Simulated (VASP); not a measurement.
# LuSi2 (P6/mmm) in VASP: further runs

LuSi2 is run at these levels: LDA; tasks: single point.

All numbers are computed with VASP 6.6.1; they aren't measurements. Logs are shortened: lines on timing, memory, paths and dates and some standing lists are left out, and cuts for length are marked.

### 1 The cell of the first run

The structure is hexagonal, space group P6/mmm (No. 191). The conventional cell has a = 3.673 Å, b = 3.673 Å, c = 3.967 Å, α = 90.00°, β = 90.00°, γ = 120.00°. Within 3.8 Å of Lu (site symmetry 6/mmm) lie 12 Si at 2.90 Å and 6 Lu at 3.67 Å. Within 3.0 Å of Si (site symmetry -6m2) lie 3 Si at 2.12 Å and 6 Lu at 2.90 Å.

### 2 Single point, LDA

Input file INCAR:

```
SYSTEM = LuSi2
ALGO     = Normal         ! electronic algorithm
EDIFF    = 1E-6           ! SCF threshold, eV
ENCUT    = 600            ! plane-wave cutoff, eV
GGA      = CA             ! functional
GGA_COMPAT= .FALSE.      
ISIF     = 2              ! what is computed and relaxed
ISMEAR   = 0              ! smearing method
LASPH    = .TRUE.         ! aspherical terms in the spheres
LCHARG   = .TRUE.         ! write CHGCAR
LELF     = .TRUE.         ! ELF
LREAL    = .FALSE.        ! projectors in reciprocal space
LVHAR    = .TRUE.       
LWAVE    = .FALSE.        ! write WAVECAR
NBANDS   = 24             ! bands
NELM     = 120            ! most SCF steps
PREC     = Accurate       ! precision mode
SIGMA    = 0.05           ! smearing width, eV
```

Input file KPOINTS:

```
k-points
0
G
  9 9 7
  0 0 0
```

Input file POSCAR:

```
LuSi2
1.0
    3.6734479077      0.0000000000      0.0000000000
   -1.8367239538      3.1812989487      0.0000000000
    0.0000000000      0.0000000000      3.9673237403
Lu Si
1 2
Direct
    0.0000000000      0.0000000000      0.0000000000
    0.3333333333      0.6666666667      0.5000000000
    0.6666666667      0.3333333333      0.5000000000
```

Potentials or basis: VASP PAW PBE potentials, release 64 (Lu, Si).

Launch:

```console
cat potpaw_PBE.64/Lu/POTCAR potpaw_PBE.64/Si/POTCAR > POTCAR
mpirun -np 1 vasp_std > vasp.out
```

OUTCAR:

```text
SYSTEM = LuSi2
   EDIFF = 1E-6
   ENCUT = 600
   GGA = CA
   ISIF = 2
   ISMEAR = 0
   LASPH = .TRUE.
   LREAL = .FALSE.
   NELM = 120
   PREC = Accurate

 ion  position               nearest neighbor table
   1  0.000  0.000  0.000-   2 2.90   2 2.90   3 2.90   3 2.90   2 2.90   3 2.90   2 2.90   3 2.90
                             3 2.90   3 2.90   2 2.90   2 2.90
   2  0.333  0.667  0.500-   3 2.12   3 2.12   3 2.12   1 2.90   1 2.90   1 2.90   1 2.90   1 2.90
                             1 2.90
   3  0.667  0.333  0.500-   2 2.12   2 2.12   2 2.12   1 2.90   1 2.90   1 2.90   1 2.90   1 2.90
                             1 2.90

  LATTYP: Found a hexagonal cell.
 ALAT       =     3.6734479077
 C/A-ratio  =     1.0800000000

  Lattice vectors:

 A1 = (   3.6734479077,   0.0000000000,   0.0000000000)
 A2 = (  -1.8367239538,   3.1812989487,   0.0000000000)
 A3 = (   0.0000000000,   0.0000000000,   3.9673237403)

Analysis of symmetry for initial positions (statically):
=====================================================================
 Subroutine PRICEL returns:
 Original cell was already a primitive cell.

 Routine SETGRP: Setting up the symmetry group for a
 hexagonal supercell.

 Subroutine GETGRP returns: Found 24 space group operations
 (whereof 24 operations were pure point group operations)
 out of a pool of 24 trial point group operations.

The static configuration has the point symmetry D_6h.

Analysis of symmetry for dynamics (positions and initial velocities):
=====================================================================
 Subroutine PRICEL returns:
 Original cell was already a primitive cell.

 Routine SETGRP: Setting up the symmetry group for a
 hexagonal supercell.

 Subroutine GETGRP returns: Found 24 space group operations
 (whereof 24 operations were pure point group operations)
 out of a pool of 24 trial point group operations.

The dynamic configuration has the point symmetry D_6h.

 Subroutine INISYM returns: Found 24 space group operations
 (whereof 24 operations are pure point group operations),
 and found     1 'primitive' translations

----------------------------------------------------------------------------------------

                                     Primitive cell

  volume of cell :      46.3635
[... 86 lines left out ...]
   LNONCOLLINEAR =      F non collinear calculations
   LSORBIT =      F    spin-orbit coupling
   LASPH  =      T    aspherical Exc in radial PAW
   ENCUT  =  600.0 eV  44.10 Ry    6.64 a.u.   7.34  7.34  7.92*2*pi/ulx,y,z
   NELM   =    120;   NELMIN=  2; NELMDL= -5     # of ELM steps
   EDIFF  = 0.1E-05   stopping-criterion for ELM
   LREAL  =      F    real-space projection
   EDIFFG = 0.1E-04   stopping-criterion for IOM
   NSW    =      0    number of steps for IOM
   IBRION =     -1    ionic relax: 0-MD 1-quasi-New 2-CG
   NFREE  =      0    steps in history (QN), initial steepest desc. (CG)
   ISIF   =      2    stress and relaxation
   ISYM   =      2    0-nonsym 1-usesym 2-fastsym
   POTIM  = 0.5000    time-step for ionic-motion
   TEBEG  =    0.0;   TEEND  =   0.0 temperature during run
   PSTRESS=    0.0 pullay stress
   NELECT =      33.0000    total number of electrons
   NUPDOWN=      -1.0000    fix difference up-down
   EMIN   =  10.00;   EMAX   =-10.00  energy-range for DOS
   EFERMI =   0.00;   METHOD = LEGACY
   ISMEAR =     0;   SIGMA  =   0.05  broadening in eV -4-tet -1-fermi 0-gaus
   EFERMI_NEDOS =   21; number of points for ismear=-14 and -15
   IALGO  =     38    algorithm
   IMIX   =      4    mixing-type and parameters
     AMIX     =   0.40;   BMIX     =  1.00
     AMIX_MAG =   1.60;   BMIX_MAG =  1.00
  volume/ion in A,a.u.               =      15.45       104.29
  Fermi-wavevector in a.u.,A,eV,Ry     =   1.461686  2.762186 29.069208  2.136526
  Thomas-Fermi vector in A             =   2.577988
   LORBIT       =      0    0 simple, 1 ext, 2 COOP (PROOUT), +10 PAW based schemes
   GGA     = CA    functional components
   LHFCALC =     F    Hartree Fock is set to
   AEXX    =    0.0000 exact exchange contribution
   IVDW    =     0    specifies the selected vdW correction
   LEPSILON=     F    determine dielectric tensor
   LRPA    =     F    only Hartree local field effects (RPA)
 non-spin polarized calculation
 Gauss-broadening in eV      SIGMA  =   0.05
  energy-cutoff  :      600.00
  volume of cell :       46.36
 maximum number of plane-waves:      1570
 NGX is ok and might be reduce to    30
   NGX = 15   NGY = 15   NGZ = 15

 number of electron      32.9999990 magnetization

 Free energy of the ion-electron system (eV)
  ---------------------------------------------------
  ext. energy  EPLUGINS =         0.00000000
  ---------------------------------------------------
  free energy    TOTEN  =       -17.77934063 eV

  energy without entropy =      -17.77747614  energy(sigma->0) =      -17.77840838

 E-fermi :   8.1736     XC(G=0): -12.1322

 val. band max:        8.1704010780   @ k =   0.2222   0.1111   0.2857
 cond. band min:       8.2375775829   @ k =   0.1111   0.0000   0.4286
 fundamental gap:      0.0671765050
 Fermi energy:         8.1735549781

 k-point     1 :       0.0000    0.0000    0.0000
  band No.  band energies     occupation
      1     -47.7322      2.00000
      2     -18.7295      2.00000
      3     -18.5548      2.00000
      4     -18.5548      2.00000
      5      -5.8072      2.00000
      6       2.8965      2.00000
[... 637 lines left out ...]
     23      14.7035      0.00000
     24      16.5831      0.00000

 [... further k-points ...]

------------------------ aborting loop because EDIFF is reached ----------------------------------------

  FORCE on cell =-STRESS in cart. coord.  units (eV):
  Direction    XX          YY          ZZ          XY          YZ          ZX
  --------------------------------------------------------------------------------------
  -------------------------------------------------------------------------------------
  Total        9.4758353      9.4758338     -0.3522628      0.0000000     -0.0000000     -0.0000000
  in kB      327.4553404    327.4552871    -12.1731053      0.0000000     -0.0000000     -0.0000000
  external PRESSURE =     214.2458407 kB  Pullay stress =       0.0000000 kB

 VOLUME and BASIS-vectors are now :
 -----------------------------------------------------------------------------
  energy-cutoff  :      600.00
  volume of cell :       46.36
      direct lattice vectors                 reciprocal lattice vectors
     3.673447908  0.000000000  0.000000000     0.272223814  0.157168505  0.000000000
    -1.836723954  3.181298949  0.000000000     0.000000000  0.314337010  0.000000000
     0.000000000  0.000000000  3.967323740     0.000000000  0.000000000  0.252059087

 POSITION                                       TOTAL-FORCE (eV/Angst)
 -----------------------------------------------------------------------------------
      0.00000      0.00000      0.00000        -0.000000      0.000000      0.000000
     -0.00000      2.12087      1.98366        -0.000000     -0.000000      0.000000
      1.83672      1.06043      1.98366         0.000000      0.000000      0.000000
 -----------------------------------------------------------------------------------
    total drift:                                0.000000     -0.000000      0.000000

  FREE ENERGIE OF THE ION-ELECTRON SYSTEM (eV)
  ---------------------------------------------------
  free  energy   TOTEN  =       -17.7793406290 eV

  energy  without entropy=      -17.7774761398  energy(sigma->0) =      -17.77840838
```

OSZICAR:

```text
N       E                     dE             d eps       ncg     rms          rms(c)
DAV:   1     0.154041674418E+03    0.15404E+03   -0.13879E+04  3144   0.452E+03
DAV:   2    -0.594194511976E+01   -0.15998E+03   -0.15212E+03  2728   0.511E+02
DAV:   3    -0.180090303078E+02   -0.12067E+02   -0.11762E+02  2816   0.860E+01
DAV:   4    -0.185200652997E+02   -0.51103E+00   -0.50733E+00  3176   0.162E+01
DAV:   5    -0.185378714485E+02   -0.17806E-01   -0.17803E-01  3136   0.294E+00    0.857E+00
DAV:   6    -0.178522804207E+02    0.68559E+00   -0.20705E+00  4032   0.466E+01    0.452E+00
DAV:   7    -0.177906636015E+02    0.61617E-01   -0.40965E-01  3440   0.974E+00    0.193E+00
DAV:   8    -0.177801450855E+02    0.10519E-01   -0.40503E-02  3568   0.148E+00    0.326E-01
DAV:   9    -0.177793580705E+02    0.78701E-03   -0.31427E-03  3864   0.103E+00    0.121E-01
DAV:  10    -0.177793720189E+02   -0.13948E-04   -0.64454E-04  3624   0.479E-01    0.346E-02
DAV:  11    -0.177793421642E+02    0.29855E-04   -0.98710E-05  3568   0.131E-01    0.217E-02
DAV:  12    -0.177793408387E+02    0.13255E-05   -0.80877E-06  3560   0.658E-02    0.104E-02
DAV:  13    -0.177793406290E+02    0.20973E-06   -0.19432E-06  2576   0.139E-02
   1 F= -.17779341E+02 E0= -.17778408E+02  d E =-.186449E-02
```

stdout:

```text
POSCAR found type information on POSCAR LuSi
 POSCAR found :  2 types and       3 ions
 scaLAPACK will be used
 -----------------------------------------------------------------------------
|                                                                             |
|                                                                             |
|     You enforced a specific xc type in the INCAR file but a different       |
|     I HOPE YOU KNOW WHAT YOU ARE DOING!                                     |
|                                                                             |
 -----------------------------------------------------------------------------

 LDA part: xc-table for (Slater(with rela. corr.)+CA(PZ))
 , standard interpolation
 POSCAR, INCAR and KPOINTS ok, starting setup
 FFT: planning ... GRIDC
 FFT: planning ... GRID_SOFT
 FFT: planning ... GRID
 WAVECAR not read
 entering main loop
```

Wall time 84 s (1 thread of Intel Xeon (Emerald Rapids), shared host); peak memory 0.21 GiB.

What came out:

```yaml
Free_energy: -17.7793 eV
Pressure: 21.4 GPa
Band_gap_on_the_k_mesh: zero (an odd number of electrons rules out a gap without spin polarisation)
```

Caveat: the stress differs along the axes, from -1 to 33 GPa; the PAW data sets were made with another functional, which shifts forces and pressure a little; spin-orbit coupling is left out, which moves the levels of the heavy elements; an odd number of electrons without spin polarisation forces a metal; a magnetic or distorted state may lie lower.

[end of part 1 of 2]

The gap in the log of VASP goes by the Fermi energy; the results here count the filled bands.